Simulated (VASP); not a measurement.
# HfSi17N24 (a cell with a defect): single point with PBE

The system is HfSi17N24 (a cell with a defect).

```xyz
42
Lattice="7.6044 0.0000 0.0000 -3.8022 6.5856 0.0000 0.0000 0.0000 8.7189" Properties=species:S:1:pos:R:3 pbc="T T T"
Hf    5.1801    1.1496    0.7266
Si    5.1801    1.1496    3.6329
Si    5.1801    1.1496    6.5392
Si    1.5945    5.0609    2.1797
Si    1.5945    5.0609    5.0860
Si    1.5945    5.0609    7.9923
Si    4.0188    3.9113    0.7266
Si    4.0188    3.9113    3.6329
Si    4.0188    3.9113    6.5392
Si   -1.3779    5.4360    2.1797
Si   -1.3779    5.4360    5.0860
Si   -1.3779    5.4360    7.9923
Si    2.2077    1.5247    0.7266
Si    2.2077    1.5247    3.6329
Si    2.2077    1.5247    6.5392
Si   -0.2166    2.6743    2.1797
Si   -0.2166    2.6743    5.0860
Si   -0.2166    2.6743    7.9923
N    -1.0237    2.1748    0.7266
N    -1.0237    2.1748    3.6329
N    -1.0237    2.1748    6.5392
N     5.2091    0.2009    2.1797
N     5.2091    0.2009    5.0860
N     5.2091    0.2009    7.9923
N     2.4306    4.6116    0.7266
N     2.4306    4.6116    3.6329
N     2.4306    4.6116    6.5392
N     4.8259    4.4108    2.1797
N     4.8259    4.4108    5.0860
N     4.8259    4.4108    7.9923
N    -1.4069    6.3847    0.7266
N    -1.4069    6.3847    3.6329
N    -1.4069    6.3847    6.5392
N     1.3716    1.9740    2.1797
N     1.3716    1.9740    5.0860
N     1.3716    1.9740    7.9923
N     3.8022    2.1952    0.7266
N     3.8022    2.1952    3.6329
N     3.8022    2.1952    6.5392
N     0.0000    4.3904    2.1797
N     0.0000    4.3904    5.0860
N     0.0000    4.3904    7.9923
```

* Program: VASP 6.6.1
* Task: single point
* Functional: PBE
* Potentials or basis: VASP PAW PBE potentials, release 64 (Hf_pv, Si, N)
* Cutoff: 520 eV
* k mesh: 3 × 3 × 2
* Occupations: fermi-dirac, width 0.01 eV
* Spin: no spin polarisation

- Pressure: 17.1 GPa
- Largest force: 12.760 eV/Å
- Band gap on the k mesh: 4.27 eV, indirect (least direct gap 4.48 eV)

Forces in eV/Å, atoms in the order of the input:
```
Hf   -0.155  -1.918   0.000
Si   -0.028  -0.551   0.326
Si   -0.028  -0.551  -0.326
Si   -0.069  -0.008   0.390
Si    0.004   0.130   0.000
Si   -0.069  -0.008  -0.390
Si   -0.404  -0.090   0.000
Si   -0.121   0.037   0.068
Si   -0.121   0.037  -0.068
Si    0.086  -0.112   0.149
Si    0.079  -0.028   0.000
Si    0.086  -0.112  -0.149
Si   -0.052   0.540   0.000
Si   -0.034   0.017  -0.003
Si   -0.034   0.017   0.003
Si    0.335   0.213  -0.211
Si    0.021   0.090   0.000
Si    0.335   0.213   0.211
N     9.813   7.177   0.000
N    -0.036  -0.027  -0.047
N    -0.036  -0.027   0.047
N     0.167  -6.602  10.641
N     0.027   0.115   0.000
N     0.167  -6.602 -10.641
N    -0.053   0.349   0.000
N     0.219  -0.168   0.030
N     0.219  -0.168  -0.030
N     0.033   0.024  -0.037
N     0.050   0.037   0.000
N     0.033   0.024   0.037
N     0.091   0.098   0.000
N    -0.050   0.051  -0.036
N    -0.050   0.051   0.036
N    -0.061  -0.102   0.073
N    -0.044  -0.020   0.000
N    -0.061  -0.102  -0.073
N   -10.107   7.789   0.000
N     0.046   0.011  -0.036
N     0.046   0.011   0.036
N    -0.102   0.105   0.024
N    -0.040  -0.047   0.000
N    -0.102   0.105  -0.024
```

Stress tensor (GPa, compression positive):
```
16.37 -0.77  0.00
-0.77 16.53  0.00
 0.00  0.00 18.27
```

Levels at points of the mesh, in eV from the valence-band top:
```
           k point  band 97  band 98  band 99  band 100  band 101  band 102
(0.00, 0.00, 0.00)    -0.33    -0.26    -0.21      4.27      4.71      4.82
(0.00, 0.00, 0.50)    -0.88     0.00     0.00      4.50      4.66      4.67
```

It took 14 min on 1 thread of Intel(R) Xeon(R) 6975P-C (Granite Rapids), on a shared host, peak memory 0.75 GiB.

Caveat: so large a pressure means that the cell lies far from this level's equilibrium, or that cutoff or potentials fall short; spin-orbit coupling is left out, which moves the levels of the heavy elements. A hybrid or GW would open this gap; PBE tends to underestimate it.
